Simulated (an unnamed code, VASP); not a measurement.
# Si in VASP and in the unnamed code

File INCAR:

```
SYSTEM = Si
ALGO = Normal
EDIFF = 1E-7
ENCUT = 520
GGA = PE
ISIF = 2
ISMEAR = 0
LASPH = .True.
LCHARG = .False.
LREAL = .False.
LWAVE = .False.
NBANDS = 11
NELM = 100
PREC = Accurate
SIGMA = 0.05
```

KPOINTS

```
k-points
0
Gamma
  10 10 10
  0 0 0
```

POSCAR

```
Si
1.0
    0.0000000000      2.5191520604      2.9139031883
    2.5191520604      0.0000000000      2.9139031883
    2.5191520604      2.5191520604      0.0000000000
Si
2
Direct
    0.5000000000      0.5000000000      0.5000000000
    0.7500000000      0.7500000000      0.7500000000
```

Input for the unnamed code:

```yaml
crystal:
  lattice:
    - [0.0, 2.5191520604, 2.9139031883]
    - [2.5191520604, 0.0, 2.9139031883]
    - [2.5191520604, 2.5191520604, 0.0]
  atoms:
    - { symbol: Si, position: [0.5, 0.5, 0.5] }
    - { symbol: Si, position: [0.75, 0.75, 0.75] }
basis:
  ecutwfc: 420
kpoints:
  mp_grid: { grid: [10, 10, 10] }
hamiltonian:
  xc: pbe
scf:
  occupations: { method: gaussian, width: 0.05 }
output:
  forces: true
  stress: true
  eigenvalues: true
```

Alike in both runs: task single point; functional PBE; k mesh 10 × 10 × 10; occupations gaussian, width 0.05 eV; no spin polarisation.

|  | VASP | unnamed code |
| --- | --- | --- |
| version | VASP 6.6.1 | unnamed code |
| potentials or method | VASP PAW PBE potentials, release 64 (Si), cutoff 520 eV | scalar-relativistic, plane waves, PAW |
| valence electrons in the cell | 8 | 8 |

The unnamed code gave:

```
gap on the k mesh at the Fermi level (eV)                     : none
pressure (GPa)                                                : 10.0
traceless stress, the component that is largest in VASP (GPa) : -11.24
```

Question: Estimate VASP's values.

Answer: gap on the k mesh at the Fermi level (eV): none; pressure (GPa): 9.9; traceless stress, the component that is largest in VASP (GPa): -11.28.

A gap of «none» marks a metal or a gap that the smearing closes.

How long it took:

|  | VASP | unnamed code |
| --- | --- | --- |
| wall time | not given | 2 s |
| run on | 1 core | 1 thread |
| processor | Intel Xeon 8259CL | Arm Neoverse V1 |
| launch command | `mpirun -np 1 vasp_std > vasp.out` | `dft run input.yaml --threads 1 --pin off --max-ram 2048MiB --backend cpu --events-out ev --progress --plain --runs-dir out` |

Each run was timed once on a host shared with other jobs, which can slow it. A run may also have computed things that aren't shown. The unnamed code was a development build.
